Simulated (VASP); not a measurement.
# SO2 (Aea2) in VASP: a series of runs

Runs on SO2. Level: PBE. Tasks: G0W0 quasiparticle levels.

Program: VASP 6.6.1. These are calculated values, not measurements. Logs are shortened: lines on timing, memory, paths and dates and some standing lists are left out, and cuts for length are marked.

**1. Starting point**

Symmetry: Aea2, No. 41, orthorhombic system. Conventional cell: a = 6.070 Å, b = 5.940 Å, c = 6.140 Å, α = 90.00°, β = 90.00°, γ = 90.00°. S (site symmetry 2) has 2 O at 1.43 Å as nearest neighbours. O (site symmetry 1) is surrounded by 1 S at 1.43 Å.

**2. G0W0 quasiparticle levels, PBE**

The input, POSCAR:

```
SO2
1.0
    6.0700000000      0.0000000000      0.0000000000
    0.0000000000      2.9700000000      3.0700000000
    0.0000000000     -2.9700000000      3.0700000000
S O
2 4
Direct
    0.5000000000      0.5000000000      0.5000000000
    0.0000000000      0.0000000000      0.0000000000
    0.6400000000      0.4680000000      0.7680000000
    0.3600000000      0.7680000000      0.4680000000
    0.8600000000      0.9680000000      0.2680000000
    0.1400000000      0.2680000000      0.9680000000
```

The input, INCAR.step1:

```
SYSTEM = SO2
ALGO = Normal
EDIFF = 1E-8
ENCUT = 450
GGA = PE
ISMEAR = 0
LASPH = .TRUE.
LCHARG = .FALSE.
LREAL = .FALSE.
LWAVE = .TRUE.
NELM = 60
PREC = Accurate
SIGMA = 0.01
```

The input, INCAR.step2:

```
SYSTEM = SO2
ALGO = Exact
EDIFF = 1E-8
ENCUT = 450
GGA = PE
ISMEAR = 0
ISTART = 1
LASPH = .TRUE.
LCHARG = .FALSE.
LOPTICS = .TRUE.
LREAL = .FALSE.
LWAVE = .TRUE.
NBANDS = 269
NELM = 1
PREC = Accurate
SIGMA = 0.01
```

The input, INCAR.step3:

```
SYSTEM = SO2
ALGO = EVGW0
EDIFF = 1E-8
ENCUT = 450
ENCUTGW = 100
GGA = PE
ISMEAR = 0
ISTART = 1
LASPH = .TRUE.
LCHARG = .FALSE.
LREAL = .FALSE.
LWAVE = .FALSE.
NBANDS = 269
NBANDSGW = 26
NELMGW = 1
NOMEGA = 50
PREC = Accurate
PRECFOCK = Fast
SIGMA = 0.01
```

The input, KPOINTS:

```
k-points
0
G
  2 4 4
  0 0 0
```

Potentials or basis: VASP PAW PBE potentials, release 64 (S_GW, O_GW).

Run with:

```console
> cat potpaw_PBE.64/S_GW/POTCAR potpaw_PBE.64/O_GW/POTCAR > POTCAR
> cp INCAR.step1 INCAR
> mpirun -np 1 vasp_std > vasp.out
> cp INCAR.step2 INCAR
> mpirun -np 1 vasp_std > vasp.out
> cp INCAR.step3 INCAR
> mpirun -np 1 vasp_std > vasp.out
```

OUTCAR:

```text
SYSTEM = SO2
   EDIFF = 1E-8
   ENCUT = 450
   ENCUTGW = 100
   GGA = PE
   ISMEAR = 0
   ISTART = 1
   LASPH = .TRUE.
   LREAL = .FALSE.
   NELMGW = 1
   PREC = Accurate
   PRECFOCK = Fast

 ion  position               nearest neighbor table
   1  0.500  0.500  0.500-   3 1.43   4 1.43
   2  0.000  0.000  0.000-   5 1.43   6 1.43
   3  0.640  0.468  0.768-   1 1.43
   4  0.360  0.768  0.468-   1 1.43
   5  0.860  0.968  0.268-   2 1.43
   6  0.140  0.268  0.968-   2 1.43

  LATTYP: Found a base centered orthorhombic cell.
 ALAT       =     5.9400000000
 B/A-ratio  =     1.0336700337
 C/A-ratio  =     1.0218855219

  Lattice vectors:

 A1 = (   0.0000000000,   2.9700000000,  -3.0700000000)
 A2 = (   0.0000000000,   2.9700000000,   3.0700000000)
 A3 = (   6.0700000000,   0.0000000000,   0.0000000000)

Analysis of symmetry for initial positions (statically):
=====================================================================
 Subroutine PRICEL returns:
 Original cell was already a primitive cell.

 Routine SETGRP: Setting up the symmetry group for a
 base centered orthorhombic supercell.

 Subroutine GETGRP returns: Found  4 space group operations
 (whereof  2 operations were pure point group operations)
 out of a pool of  8 trial point group operations.

The static configuration has the point symmetry C_2 .
 The point group associated with its full space group is C_2v.

Analysis of symmetry for dynamics (positions and initial velocities):
=====================================================================
 Subroutine PRICEL returns:
 Original cell was already a primitive cell.

 Routine SETGRP: Setting up the symmetry group for a
 base centered orthorhombic supercell.

 Subroutine GETGRP returns: Found  4 space group operations
 (whereof  2 operations were pure point group operations)
 out of a pool of  8 trial point group operations.

The dynamic configuration has the point symmetry C_2 .
 The point group associated with its full space group is C_2v.

 Subroutine INISYM returns: Found  4 space group operations
 (whereof  2 operations are pure point group operations),
 and found     1 'primitive' translations

----------------------------------------------------------------------------------------

                                     Primitive cell

  volume of cell :     110.6913

  direct lattice vectors                    reciprocal lattice vectors
     6.070000000  0.000000000  0.000000000     0.164744646  0.000000000  0.000000000
     0.000000000  2.970000000  3.070000000     0.000000000  0.168350168  0.162866450
     0.000000000 -2.970000000  3.070000000     0.000000000 -0.168350168  0.162866450

  length of vectors
     6.070000000  4.271510272  4.271510272     0.164744646  0.234237613  0.234237613

  position of ions in fractional coordinates (direct lattice)
     0.500000000  0.500000000  0.500000000
     0.000000000  0.000000000  0.000000000
     0.640000000  0.468000000  0.768000000
     0.360000000  0.768000000  0.468000000
     0.860000000  0.968000000  0.268000000
     0.140000000  0.268000000  0.968000000

  ion indices of the primitive-cell ions
   primitive index   ion index
                 1           1
                 2           2
                 3           3
                 4           4
                 5           5
                 6           6

----------------------------------------------------------------------------------------

 KPOINTS: k-points

Automatic generation of k-mesh.
 Grid dimensions read from file:
 generate k-points for:    2    4    4

 Generating k-lattice:

  Cartesian coordinates                     Fractional coordinates (reciprocal lattice)
     0.082372323  0.000000000  0.000000000     0.500000000  0.000000000  0.000000000
     0.000000000  0.042087542  0.040716612     0.000000000  0.250000000  0.000000000
     0.000000000 -0.042087542  0.040716612     0.000000000  0.000000000  0.250000000

  Length of vectors
     0.082372323  0.058559403  0.058559403

  Shift w.r.t. Gamma in fractional coordinates (k-lattice)
     0.000000000  0.000000000  0.000000000

 Subroutine IBZKPT returns following result:
 ===========================================

 Found     14 irreducible k-points:

 Following reciprocal coordinates:
            Coordinates               Weight
  0.000000  0.000000  0.000000      1.000000
  0.500000  0.000000  0.000000      1.000000
  0.000000  0.250000 -0.000000      4.000000
  0.500000  0.250000 -0.000000      4.000000
  0.000000  0.500000 -0.000000      2.000000
  0.500000  0.500000 -0.000000      2.000000
  0.000000  0.250000  0.250000      2.000000
  0.500000  0.250000  0.250000      2.000000
  0.000000  0.500000  0.250000      4.000000
  0.500000  0.500000  0.250000      4.000000
  0.000000 -0.250000  0.250000      2.000000
  0.500000 -0.250000  0.250000      2.000000
  0.000000  0.500000  0.500000      1.000000
  0.500000  0.500000  0.500000      1.000000
   k-points           NKPTS =     14   k-points in BZ     NKDIM =     32   number of bands    NBANDS=    269
   number of dos      NEDOS =    301   number of ions     NIONS =      6
   total plane-waves  NPLWV =  37800
   dimension x,y,z NGX =    42 NGY =   30 NGZ =   30
   dimension x,y,z NGXF=    84 NGYF=   60 NGZF=   60
   ions per type =               2   4
   NGX,Y,Z   is equivalent  to a cutoff of  11.50, 11.68, 11.68 a.u.
   NGXF,Y,Z  is equivalent  to a cutoff of  23.01, 23.35, 23.35 a.u.
 SYSTEM =  SO2
   PREC   = accura    normal or accurate (medium, high low for compatibility)
   ISTART =      1    job   : 0-new  1-cont  2-samecut
   ICHARG =      0    charge: 1-file 2-atom 10-const
   ISPIN  =      1    spin polarized calculation?
   LNONCOLLINEAR =      F non collinear calculations
   LSORBIT =      F    spin-orbit coupling
   LASPH  =      T    aspherical Exc in radial PAW
   ENCUT  =  450.0 eV  33.07 Ry    5.75 a.u.  10.50  7.39  7.39*2*pi/ulx,y,z
   NELM   =     60;   NELMIN=  2; NELMDL=  0     # of ELM steps
   EDIFF  = 0.1E-07   stopping-criterion for ELM
   LREAL  =      F    real-space projection
   EDIFFG = 0.1E-06   stopping-criterion for IOM
   NSW    =      0    number of steps for IOM
   IBRION =     -1    ionic relax: 0-MD 1-quasi-New 2-CG
   NFREE  =      0    steps in history (QN), initial steepest desc. (CG)
   ISIF   =      0    stress and relaxation
   ISYM   =      3    0-nonsym 1-usesym 2-fastsym
   POTIM  = 0.5000    time-step for ionic-motion
   TEBEG  =    0.0;   TEEND  =   0.0 temperature during run
   PSTRESS=    0.0 pullay stress
   NELECT =      36.0000    total number of electrons
   NUPDOWN=      -1.0000    fix difference up-down
   EMIN   =  10.00;   EMAX   =-10.00  energy-range for DOS
   EFERMI =   0.00;   METHOD = LEGACY
   ISMEAR =     0;   SIGMA  =   0.01  broadening in eV -4-tet -1-fermi 0-gaus
   EFERMI_NEDOS =   21; number of points for ismear=-14 and -15
   IALGO  =     38    algorithm
   IMIX   =      4    mixing-type and parameters
     AMIX     =   0.40;   BMIX     =  1.00
     AMIX_MAG =   1.60;   BMIX_MAG =  1.00
  volume/ion in A,a.u.               =      18.45       124.50
  Fermi-wavevector in a.u.,A,eV,Ry     =   1.125826  2.127502 17.245160  1.267484
  Thomas-Fermi vector in A             =   2.262505
   LORBIT       =      0    0 simple, 1 ext, 2 COOP (PROOUT), +10 PAW based schemes
   GGA     = PE    functional components
   LHFCALC =     T    Hartree Fock is set to
   PRECFOCK=fast      Normal, Fast or Accurate (Low or Medium for compatibility)
   ENCUT4O =  -1.0   cutoff for four orbital integrals eV
   NKREDX  =     1    reduce k-point grid by
   NKREDY  =     1    reduce k-point grid by
   NKREDZ  =     1    reduce k-point grid by
   AEXX    =    1.0000 exact exchange contribution
   HFSCREEN=    0.0000 screening length (either q_TF or 0.3 A-1)
   HFSCREENC=   0.0000 screening length for correlation (either q_TF or 0.3 A-1)
   ENCUTFOCK=  -1.0 apply spherical cutoff to Coloumb kernel
   IVDW    =     0    specifies the selected vdW correction
   LEPSILON=     F    determine dielectric tensor
   LRPA    =     F    only Hartree local field effects (RPA)
   LRPAFORCE           =     F    calculate RPA forces
   ENCUTGW             = 100.0    cutoff for response function in eV
   ENCUTGWSOFT         =  80.0    soft cutoff for Coulomb kernel in GW response function in eV
   ENCUTLF             =  -1.0    cutoff for local field effects
   NELMGW              =     1    number of iterations in solving QP/BSE equation
   NELMHF              =     1    number of iterations in the inner HF iteration
   NKREDLFX            =     1    NKREDLFY  =   1   NKREDLFZ  =   1
 non-spin polarized calculation
 Gauss-broadening in eV      SIGMA  =   0.01
  energy-cutoff  :      450.00
  volume of cell :      110.69
 maximum number of plane-waves:      2425
 NGX is ok and might be reduce to    42
  NGX = 24; NGY = 16; NGZ = 16
   NGX = 21   NGY = 15   NGZ = 15
 maximum number of plane-waves:       266
 NGX is ok and might be reduce to    24

 QP shifts <psi_nk| G(iteration)W_0 |psi_nk>: iteration 1
 for sc-GW calculations column KS-energies equals QP-energies in previous step
 and V_xc(KS)=  KS-energies - (<T + V_ion + V_H > + <T+V_H+V_ion>^1  + <V_x>^1)

 k-point   1 :       0.0000    0.0000    0.0000
  band No.  KS-energies  QP-energies   sigma(KS)   V_xc(KS)     V^pw_x(r,r')   Z            occupation Imag(sigma)

      1     -23.0172     -25.1048     -22.0385     -18.8568     -30.6545       0.6561       2.0000       1.6841
      2     -22.8394     -24.9507     -22.2597     -19.0663     -30.7845       0.6612       2.0000       1.6243
      3     -20.4505     -22.9110     -23.5497     -20.2290     -31.7890       0.7409       2.0000       1.4551
      4     -20.3882     -22.8569     -23.6330     -20.3227     -31.8595       0.7458       2.0000       1.4373
      5      -9.6075     -11.1669     -19.4324     -17.1900     -24.9507       0.6954       2.0000       0.5301
      6      -9.1035     -10.6090     -19.9169     -17.7285     -25.3354       0.6880       2.0000       0.4408
[... 18 lines left out ...]
     25       8.9316      11.3030     -11.8905     -14.9264      -8.2587       0.7811       0.0000      -0.1476
     26       9.1859      10.2345      -7.0067      -8.2432      -3.8226       0.8480       0.0000      -0.1586

 k-point   2 :       0.5000    0.0000    0.0000
  band No.  KS-energies  QP-energies   sigma(KS)   V_xc(KS)     V^pw_x(r,r')   Z            occupation Imag(sigma)

      1     -22.9302     -25.0245     -22.1451     -18.9568     -30.7164       0.6569       2.0000       1.6544
      2     -22.9302     -25.0245     -22.1451     -18.9568     -30.7164       0.6569       2.0000       1.6544
      3     -20.4173     -22.8960     -23.5961     -20.2808     -31.8276       0.7477       2.0000       1.4446
      4     -20.4173     -22.8960     -23.5961     -20.2808     -31.8276       0.7477       2.0000       1.4446
      5      -9.3823     -10.9250     -19.6230     -17.4017     -25.0875       0.6945       2.0000       0.4896
      6      -9.3823     -10.9250     -19.6230     -17.4017     -25.0875       0.6945       2.0000       0.4896
[... 348 lines left out ...]
     25       9.3963      10.3266      -6.7009      -7.8008      -3.5203       0.8458       0.0000      -0.1634
     26       9.6541      10.6915      -7.2400      -8.4837      -4.1104       0.8342       0.0000      -0.1118

 k-point  14 :       0.5000    0.5000    0.5000
  band No.  KS-energies  QP-energies   sigma(KS)   V_xc(KS)     V^pw_x(r,r')   Z            occupation Imag(sigma)

      1     -22.8760     -24.9905     -22.2240     -19.0393     -30.7788       0.6640       2.0000       1.6356
      2     -22.8760     -24.9905     -22.2240     -19.0393     -30.7788       0.6640       2.0000       1.6356
      3     -20.4440     -22.9053     -23.5598     -20.2392     -31.7935       0.7412       2.0000       1.4513
      4     -20.4440     -22.9053     -23.5598     -20.2392     -31.7935       0.7412       2.0000       1.4513
      5      -9.8377     -11.4036     -18.9444     -16.6849     -24.4844       0.6930       2.0000       0.5934
      6      -9.8377     -11.4036     -18.9444     -16.6849     -24.4844       0.6930       2.0000       0.5934
[... 18 lines left out ...]
     25       9.6424      10.7690      -7.1186      -8.4684      -3.8162       0.8346       0.0000      -0.1317
     26       9.6424      10.7690      -7.1186      -8.4684      -3.8162       0.8346       0.0000      -0.1317
```

Run time: 11 min. Hardware: 1 thread of Intel Xeon 6975P-C (Granite Rapids), shared host; peak memory 1.9 GiB.

Results:

```yaml
Band_gap_on_the_k_mesh_mean-field_level: 2.79 eV, indirect (least direct gap 3.42 eV)
Quasiparticle_gap: 6.42 eV
Least_direct_quasiparticle_gap: 7.13 eV
```

Caveat: the k mesh is coarse (spacing up to 0.52 Å⁻¹), so the values aren't converged; bands, screening cutoff and mesh are small and nothing is extrapolated, so the quasiparticle values aren't converged. A k mesh can miss the band edges.

(Continued in part 2 of 2.)
